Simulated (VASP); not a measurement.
# SbAs (R-3m) in VASP: a series of runs

One crystal, SbAs, is run at these levels: PBE; tasks: single point.

Everything below comes from runs of VASP 6.6.1. Logs are shortened: lines on timing, memory, paths and dates and some standing lists are left out, and cuts for length are marked.

### Step 1. The structure

It takes space group R-3m (No. 166, trigonal). The conventional cell has a = 4.243 Å, b = 4.243 Å, c = 9.615 Å, α = 90.00°, β = 90.00°, γ = 120.00°. Around Sb (site symmetry -3m) lie 6 As at 2.93 Å. As (site symmetry -3m) has 6 Sb at 2.93 Å as nearest neighbours.

Measurements of this composition are mostly on another form, of space group No. 160.

### Step 2. Single point, PBE

INCAR

```
PREC = Accurate
ENCUT = 520
EDIFF = 1E-7
ISMEAR = 0
SIGMA = 0.15
LREAL = False
LASPH = True
NELM = 100
ALGO = Fast
ISIF = 2
LWAVE = False
LCHARG = False
GGA = PE
NBANDS = 12
```

KPOINTS

```
regular mesh
0
Gamma
  15 15 15
```

POSCAR

```
SbAs
1.0
    2.1216000000      1.2249063311      3.2050333333
   -2.1216000000      1.2249063311      3.2050333333
    0.0000000000     -2.4498126622      3.2050333333
Sb As
1 1
Direct
    0.5000000000      0.5000000000      0.5000000000
    0.0000000000      0.0000000000      0.0000000000
```

Potentials or basis: VASP PAW PBE potentials, release 64 (Sb, As).

Command:

```console
cat potpaw_PBE.64/Sb/POTCAR potpaw_PBE.64/As/POTCAR > POTCAR
mpirun -np 1 vasp_std > vasp.out
```

OUTCAR:

```text
PREC = Accurate
   ENCUT = 520
   EDIFF = 1E-7
   ISMEAR = 0
   LREAL = False
   LASPH = True
   NELM = 100
   ISIF = 2
   GGA = PE

 ion  position               nearest neighbor table
   1  0.500  0.500  0.500-   2 2.93   2 2.93   2 2.93   2 2.93   2 2.93   2 2.93
   2  0.000  0.000  0.000-   1 2.93   1 2.93   1 2.93   1 2.93   1 2.93   1 2.93

  LATTYP: Found a trigonal (rhomboedric) cell.
 ALAT       =     4.0340823923
 COS(alpha) =     0.4468187121

  Lattice vectors:

 A1 = (   2.1216000000,   1.2249063311,   3.2050333333)
 A2 = (  -2.1216000000,   1.2249063311,   3.2050333333)
 A3 = (   0.0000000000,  -2.4498126622,   3.2050333333)

Analysis of symmetry for initial positions (statically):
=====================================================================
 Subroutine PRICEL returns:
 Original cell was already a primitive cell.

 Routine SETGRP: Setting up the symmetry group for a
 trigonal (rhombohedral) supercell.

 Subroutine GETGRP returns: Found 12 space group operations
 (whereof 12 operations were pure point group operations)
 out of a pool of 12 trial point group operations.

The static configuration has the point symmetry D_3d.

Analysis of symmetry for dynamics (positions and initial velocities):
=====================================================================
 Subroutine PRICEL returns:
 Original cell was already a primitive cell.

 Routine SETGRP: Setting up the symmetry group for a
 trigonal (rhombohedral) supercell.

 Subroutine GETGRP returns: Found 12 space group operations
 (whereof 12 operations were pure point group operations)
 out of a pool of 12 trial point group operations.

The dynamic configuration has the point symmetry D_3d.

 Subroutine INISYM returns: Found 12 space group operations
 (whereof 12 operations are pure point group operations),
 and found     1 'primitive' translations

----------------------------------------------------------------------------------------

                                     Primitive cell

  volume of cell :      49.9747

  direct lattice vectors                    reciprocal lattice vectors
     2.121600000  1.224906331  3.205033333     0.235671192  0.136064826  0.104003078
    -2.121600000  1.224906331  3.205033333    -0.235671192  0.136064826  0.104003078
     0.000000000 -2.449812662  3.205033333     0.000000000 -0.272129652  0.104003078

  length of vectors
     4.034082392  4.034082392  4.034082392     0.291326600  0.291326600  0.291326600

  position of ions in fractional coordinates (direct lattice)
     0.500000000  0.500000000  0.500000000
     0.000000000  0.000000000  0.000000000

  ion indices of the primitive-cell ions
   primitive index   ion index
                 1           1
                 2           2

----------------------------------------------------------------------------------------

 KPOINTS: regular mesh

Automatic generation of k-mesh.
 Grid dimensions read from file:
 generate k-points for:   15   15   15

 Generating k-lattice:

  Cartesian coordinates                     Fractional coordinates (reciprocal lattice)
     0.015711413  0.009070988  0.006933539     0.066666667  0.000000000  0.000000000
    -0.015711413  0.009070988  0.006933539     0.000000000  0.066666667  0.000000000
     0.000000000 -0.018141977  0.006933539     0.000000000  0.000000000  0.066666667

  Length of vectors
     0.019421773  0.019421773  0.019421773

  Shift w.r.t. Gamma in fractional coordinates (k-lattice)
     0.000000000  0.000000000  0.000000000

 Subroutine IBZKPT returns following result:
 ===========================================

 Found    344 irreducible k-points:

 Following reciprocal coordinates:
            Coordinates               Weight
  0.000000  0.000000  0.000000      1.000000
  0.066667  0.000000 -0.000000      6.000000
  0.133333 -0.000000 -0.000000      6.000000
  0.200000 -0.000000 -0.000000      6.000000
  0.266667 -0.000000 -0.000000      6.000000
  0.333333  0.000000 -0.000000      6.000000
[... 16 lines left out ...]
  0.133333  0.133333 -0.000000      6.000000
  0.200000  0.133333 -0.000000     12.000000
 [... further k-points ...]
   k-points           NKPTS =    344   k-points in BZ     NKDIM =    344   number of bands    NBANDS=     12
   number of dos      NEDOS =    301   number of ions     NIONS =      2
   total plane-waves  NPLWV =  27000
   dimension x,y,z NGX =    30 NGY =   30 NGZ =   30
   dimension x,y,z NGXF=    60 NGYF=   60 NGZF=   60
   ions per type =               1   1
   NGX,Y,Z   is equivalent  to a cutoff of  12.36, 12.36, 12.36 a.u.
   NGXF,Y,Z  is equivalent  to a cutoff of  24.73, 24.73, 24.73 a.u.
 SYSTEM =  unknown system
   PREC   = accura    normal or accurate (medium, high low for compatibility)
   ISTART =      0    job   : 0-new  1-cont  2-samecut
   ICHARG =      2    charge: 1-file 2-atom 10-const
   ISPIN  =      1    spin polarized calculation?
   LNONCOLLINEAR =      F non collinear calculations
   LSORBIT =      F    spin-orbit coupling
   LASPH  =      T    aspherical Exc in radial PAW
   ENCUT  =  520.0 eV  38.22 Ry    6.18 a.u.   7.50  7.50  7.50*2*pi/ulx,y,z
   NELM   =    100;   NELMIN=  2; NELMDL= -5     # of ELM steps
   EDIFF  = 0.1E-06   stopping-criterion for ELM
   LREAL  =      F    real-space projection
   EDIFFG = 0.1E-05   stopping-criterion for IOM
   NSW    =      0    number of steps for IOM
   IBRION =     -1    ionic relax: 0-MD 1-quasi-New 2-CG
   NFREE  =      0    steps in history (QN), initial steepest desc. (CG)
   ISIF   =      2    stress and relaxation
   ISYM   =      2    0-nonsym 1-usesym 2-fastsym
   POTIM  = 0.5000    time-step for ionic-motion
   TEBEG  =    0.0;   TEEND  =   0.0 temperature during run
   PSTRESS=    0.0 pullay stress
   NELECT =      10.0000    total number of electrons
   NUPDOWN=      -1.0000    fix difference up-down
   EMIN   =  10.00;   EMAX   =-10.00  energy-range for DOS
   EFERMI =   0.00;   METHOD = LEGACY
   ISMEAR =     0;   SIGMA  =   0.15  broadening in eV -4-tet -1-fermi 0-gaus
   EFERMI_NEDOS =   21; number of points for ismear=-14 and -15
   IALGO  =     68    algorithm
   IMIX   =      4    mixing-type and parameters
     AMIX     =   0.40;   BMIX     =  1.00
     AMIX_MAG =   1.60;   BMIX_MAG =  1.00
  volume/ion in A,a.u.               =      24.99       168.62
  Fermi-wavevector in a.u.,A,eV,Ry     =   0.957543  1.809493 12.475016  0.916888
  Thomas-Fermi vector in A             =   2.086570
   LORBIT       =      0    0 simple, 1 ext, 2 COOP (PROOUT), +10 PAW based schemes
   GGA     = PE    functional components
   LHFCALC =     F    Hartree Fock is set to
   AEXX    =    0.0000 exact exchange contribution
   IVDW    =     0    specifies the selected vdW correction
   LEPSILON=     F    determine dielectric tensor
   LRPA    =     F    only Hartree local field effects (RPA)
 non-spin polarized calculation
 RMM-DIIS sequential band-by-band and
 Gauss-broadening in eV      SIGMA  =   0.15
  energy-cutoff  :      520.00
  volume of cell :       49.97
 maximum number of plane-waves:      1364
 NGX is ok and might be reduce to    30
   NGX = 15   NGY = 15   NGZ = 15

 number of electron      10.0000001 magnetization

 Free energy of the ion-electron system (eV)
  ---------------------------------------------------
  ext. energy  EPLUGINS =         0.00000000
  ---------------------------------------------------
  free energy    TOTEN  =        -8.69097830 eV

  energy without entropy =       -8.68023386  energy(sigma->0) =       -8.68560608

 E-fermi :   6.5513     XC(G=0):  -9.9356

 val. band max:        6.5506572960   @ k =  -0.0667   0.4667   0.0667
 cond. band min:       6.5556435161   @ k =   0.2667   0.1333   0.0667
 fundamental gap:      0.0049862201
 Fermi energy:         6.5513250131

 k-point     1 :       0.0000    0.0000    0.0000
  band No.  band energies     occupation
      1      -6.9193      2.00000
      2       1.5285      2.00000
      3       4.5538      2.00000
      4       4.5538      2.00000
      5       5.4228      2.00000
      6      10.0411      0.00000
      7      10.4164      0.00000
      8      10.4164      0.00000
      9      11.5857      0.00000
     10      11.5857      0.00000
     11      12.8150      0.00000
     12      14.2667      0.00000

 k-point     2 :       0.0667    0.0000   -0.0000
  band No.  band energies     occupation
      1      -6.8686      2.00000
      2       1.2600      2.00000
      3       4.5704      2.00000
      4       4.7346      2.00000
      5       5.4158      2.00000
      6       9.8062      0.00000
      7      10.1390      0.00000
      8      10.2251      0.00000
      9      11.6655      0.00000
     10      11.6812      0.00000
     11      12.8495      0.00000
     12      14.5685      0.00000

 k-point     3 :       0.1333   -0.0000   -0.0000
  band No.  band energies     occupation
      1      -6.7171      2.00000
      2       0.6092      2.00000
      3       4.6222      2.00000
      4       5.1253      2.00000
      5       5.4063      2.00000
      6       9.2610      0.00000
      7       9.5095      0.00000
      8       9.7736      0.00000
      9      11.8352      0.00000
     10      11.9585      0.00000
     11      13.0738      0.00000
     12      15.3360      0.00000
[... 286 lines left out ...]
 k-point    23 :       0.1333    0.1333   -0.0000
  band No.  band energies     occupation
      1      -6.6430      2.00000
      2       0.6053      2.00000
      3       4.0778      2.00000
      4       4.6613      2.00000
      5       6.3736      1.90620
      6       7.6516      0.00000
      7      10.3543      0.00000
      8      10.5927      0.00000
      9      11.0120      0.00000
     10      12.6888      0.00000
     11      13.3836      0.00000
     12      14.5103      0.00000

 k-point    24 :       0.2000    0.1333   -0.0000
  band No.  band energies     occupation
      1      -6.4572      2.00000
      2       0.1291      2.00000
      3       3.9842      2.00000
      4       4.5371      2.00000
      5       6.5913      0.70636
      6       7.1263      0.00000
      7      10.1863      0.00000
      8      10.5434      0.00000
      9      10.8542      0.00000
     10      13.1679      0.00000
     11      13.9740      0.00000
     12      14.9288      0.00000

 [... further k-points ...]

------------------------ aborting loop because EDIFF is reached ----------------------------------------

  FORCE on cell =-STRESS in cart. coord.  units (eV):
  Direction    XX          YY          ZZ          XY          YZ          ZX
  --------------------------------------------------------------------------------------
  -------------------------------------------------------------------------------------
  Total       -0.3051880     -0.3051880      0.5052912      0.0000000      0.0000000      0.0000000
  in kB       -9.7842556     -9.7842556     16.1995204      0.0000000      0.0000000      0.0000000
  external PRESSURE =      -1.1229970 kB  Pullay stress =       0.0000000 kB

 VOLUME and BASIS-vectors are now :
 -----------------------------------------------------------------------------
  energy-cutoff  :      520.00
  volume of cell :       49.97
      direct lattice vectors                 reciprocal lattice vectors
     2.121600000  1.224906331  3.205033333     0.235671192  0.136064826  0.104003078
    -2.121600000  1.224906331  3.205033333    -0.235671192  0.136064826  0.104003078
     0.000000000 -2.449812662  3.205033333     0.000000000 -0.272129652  0.104003078

 POSITION                                       TOTAL-FORCE (eV/Angst)
 -----------------------------------------------------------------------------------
      0.00000      0.00000      4.80755        -0.000000     -0.000000     -0.000000
      0.00000      0.00000      0.00000         0.000000      0.000000      0.000000
 -----------------------------------------------------------------------------------
    total drift:                                0.000000      0.000000     -0.000000

  FREE ENERGIE OF THE ION-ELECTRON SYSTEM (eV)
  ---------------------------------------------------
  free  energy   TOTEN  =        -8.6909783049 eV

  energy  without entropy=       -8.6802338585  energy(sigma->0) =       -8.68560608
```

It took 96 s on 1 thread of AMD EPYC 9R45 (Zen 5), shared host; peak memory 0.31 GiB.

Results:

```
Free energy            : -8.6910 eV
Pressure               : -0.1 GPa
Band gap on the k mesh : none (metal or under the smearing width)
```

The run has no spin-orbit coupling, so splittings on Sb are missing.

### Step 3. Single point, PBE

This run uses another cell than the first one, of 26.96 Å³/atom, 1.079 times its volume.

INCAR

```
ALGO = Fast
EDIFF = 1E-6
ENCUT = 520
GGA = PE
ISIF = 2
ISMEAR = 0
LASPH = T
LCHARG = T
LELF = T
LREAL = F
LVHAR = T
LWAVE = F
NBANDS = 12
NELM = 100
PREC = Accurate
SIGMA = 0.15
```

KPOINTS

```
k-points
0
Gamma
  15 15 15
```

POSCAR

```
SbAs
1.0
    2.1216000000      1.2249063311      3.4580666667
   -2.1216000000      1.2249063311      3.4580666667
    0.0000000000     -2.4498126622      3.4580666667
Sb As
1 1
Direct
    0.5000000000      0.5000000000      0.5000000000
    0.0000000000      0.0000000000      0.0000000000
```

Potentials or basis: VASP PAW PBE potentials, release 64 (Sb, As).

Command:

```console
cat potpaw_PBE.64/Sb/POTCAR potpaw_PBE.64/As/POTCAR > POTCAR
mpirun -np 1 vasp_std > vasp.out
```

OUTCAR:

```text
EDIFF = 1E-6
   ENCUT = 520
   GGA = PE
   ISIF = 2
   ISMEAR = 0
   LASPH = T
   LREAL = F
   NELM = 100
   PREC = Accurate

 ion  position               nearest neighbor table
   1  0.500  0.500  0.500-   2 3.00   2 3.00   2 3.00   2 3.00   2 3.00   2 3.00
   2  0.000  0.000  0.000-   1 3.00   1 3.00   1 3.00   1 3.00   1 3.00   1 3.00

  LATTYP: Found a trigonal (rhomboedric) cell.
 ALAT       =     4.2379012673
 COS(alpha) =     0.4987488984

  Lattice vectors:

 A1 = (   2.1216000000,   1.2249063311,   3.4580666667)
 A2 = (  -2.1216000000,   1.2249063311,   3.4580666667)
 A3 = (   0.0000000000,  -2.4498126622,   3.4580666667)

Analysis of symmetry for initial positions (statically):
=====================================================================
 Subroutine PRICEL returns:
 Original cell was already a primitive cell.

 Routine SETGRP: Setting up the symmetry group for a
 trigonal (rhombohedral) supercell.

 Subroutine GETGRP returns: Found 12 space group operations
 (whereof 12 operations were pure point group operations)
 out of a pool of 12 trial point group operations.

The static configuration has the point symmetry D_3d.

Analysis of symmetry for dynamics (positions and initial velocities):
=====================================================================
 Subroutine PRICEL returns:
 Original cell was already a primitive cell.

 Routine SETGRP: Setting up the symmetry group for a
 trigonal (rhombohedral) supercell.

 Subroutine GETGRP returns: Found 12 space group operations
 (whereof 12 operations were pure point group operations)
 out of a pool of 12 trial point group operations.

The dynamic configuration has the point symmetry D_3d.

 Subroutine INISYM returns: Found 12 space group operations
 (whereof 12 operations are pure point group operations),
 and found     1 'primitive' translations

----------------------------------------------------------------------------------------

[... 122 lines left out ...]
   LRPA    =     F    only Hartree local field effects (RPA)
 non-spin polarized calculation
 RMM-DIIS sequential band-by-band and
 Gauss-broadening in eV      SIGMA  =   0.15
  energy-cutoff  :      520.00
  volume of cell :       53.92
 maximum number of plane-waves:      1467
   NGX = 15   NGY = 15   NGZ = 15

 number of electron      10.0000001 magnetization

 Free energy of the ion-electron system (eV)
  ---------------------------------------------------
  ext. energy  EPLUGINS =         0.00000000
  ---------------------------------------------------
  free energy    TOTEN  =        -8.65772602 eV

  energy without entropy =       -8.64837267  energy(sigma->0) =       -8.65304934

 E-fermi :   5.7005     XC(G=0):  -9.6055

 val. band max:        5.6994143731   @ k =   0.4000   0.2667   0.2667
 cond. band min:       5.7021862348   @ k =   0.4000   0.1333   0.1333
 fundamental gap:      0.0027718616
 Fermi energy:         5.7005237487

 k-point     1 :       0.0000    0.0000    0.0000
  band No.  band energies     occupation
      1      -7.2181      2.00000
      2       0.2819      2.00000
      3       4.1004      2.00000
      4       4.1004      2.00000
      5       4.1211      2.00000
      6       9.1188      0.00000
      7       9.1276      0.00000
      8       9.1276      0.00000
      9      11.1513      0.00000
     10      11.1513      0.00000
     11      11.1764      0.00000
     12      13.2657      0.00000
[... 331 lines left out ...]
 k-point    24 :       0.2000    0.1333   -0.0000
  band No.  band energies     occupation
      1      -6.7941      2.00000
      2      -0.8588      2.00000
      3       3.5467      2.00000
      4       3.5698      2.00000
      5       5.7136      0.90189
      6       6.1668      0.00001
      7       9.1928      0.00000
      8       9.2263      0.00000
      9      10.1026      0.00000
     10      12.6054      0.00000
     11      12.6827      0.00000
     12      13.9133      0.00000

 [... further k-points ...]

------------------------ aborting loop because EDIFF is reached ----------------------------------------

  FORCE on cell =-STRESS in cart. coord.  units (eV):
  Direction    XX          YY          ZZ          XY          YZ          ZX
  --------------------------------------------------------------------------------------
  -------------------------------------------------------------------------------------
  Total       -1.4315188     -1.4315188     -1.4087534      0.0000000      0.0000000      0.0000000
  in kB      -42.5359981    -42.5359981    -41.8595495      0.0000000      0.0000000      0.0000000
  external PRESSURE =     -42.3105152 kB  Pullay stress =       0.0000000 kB

 VOLUME and BASIS-vectors are now :
 -----------------------------------------------------------------------------
  energy-cutoff  :      520.00
  volume of cell :       53.92
      direct lattice vectors                 reciprocal lattice vectors
     2.121600000  1.224906331  3.458066667     0.235671192  0.136064826  0.096392975
    -2.121600000  1.224906331  3.458066667    -0.235671192  0.136064826  0.096392975
     0.000000000 -2.449812662  3.458066667     0.000000000 -0.272129652  0.096392975

 POSITION                                       TOTAL-FORCE (eV/Angst)
 -----------------------------------------------------------------------------------
      0.00000      0.00000      5.18710         0.000000     -0.000000      0.000000
      0.00000      0.00000      0.00000         0.000000      0.000000      0.000000
 -----------------------------------------------------------------------------------
    total drift:                               -0.000000     -0.000000     -0.000000

  FREE ENERGIE OF THE ION-ELECTRON SYSTEM (eV)
  ---------------------------------------------------
  free  energy   TOTEN  =        -8.6577260159 eV

  energy  without entropy=       -8.6483726673  energy(sigma->0) =       -8.65304934
```

stdout:

```text
POSCAR found type information on POSCAR SbAs
 POSCAR found :  2 types and       2 ions
 scaLAPACK will be used
 LDA part: xc-table for (Slater+PW92), standard interpolation
 POSCAR, INCAR and KPOINTS ok, starting setup
 FFT: planning ... GRIDC
 FFT: planning ... GRID_SOFT
 FFT: planning ... GRID
 WAVECAR not read
 entering main loop
```

Run time: 96 s. Hardware: 1 thread of AMD EPYC 9R45 (Zen 5), shared host; peak memory 0.34 GiB.

What came out:

```
Free energy            : -8.6577 eV
Pressure               : -4.2 GPa
Band gap on the k mesh : none (metal or under the smearing width)
```

Levels at points of the mesh, in eV from the Fermi level:
```
           k point  band 2  band 3  band 4  band 5  band 6  band 7  band 8  band 9
(0.00, 0.00, 0.00)   -5.42   -1.60   -1.60   -1.58    3.42    3.43    3.43    5.45
```

The run has no spin-orbit coupling, so splittings on Sb are missing.
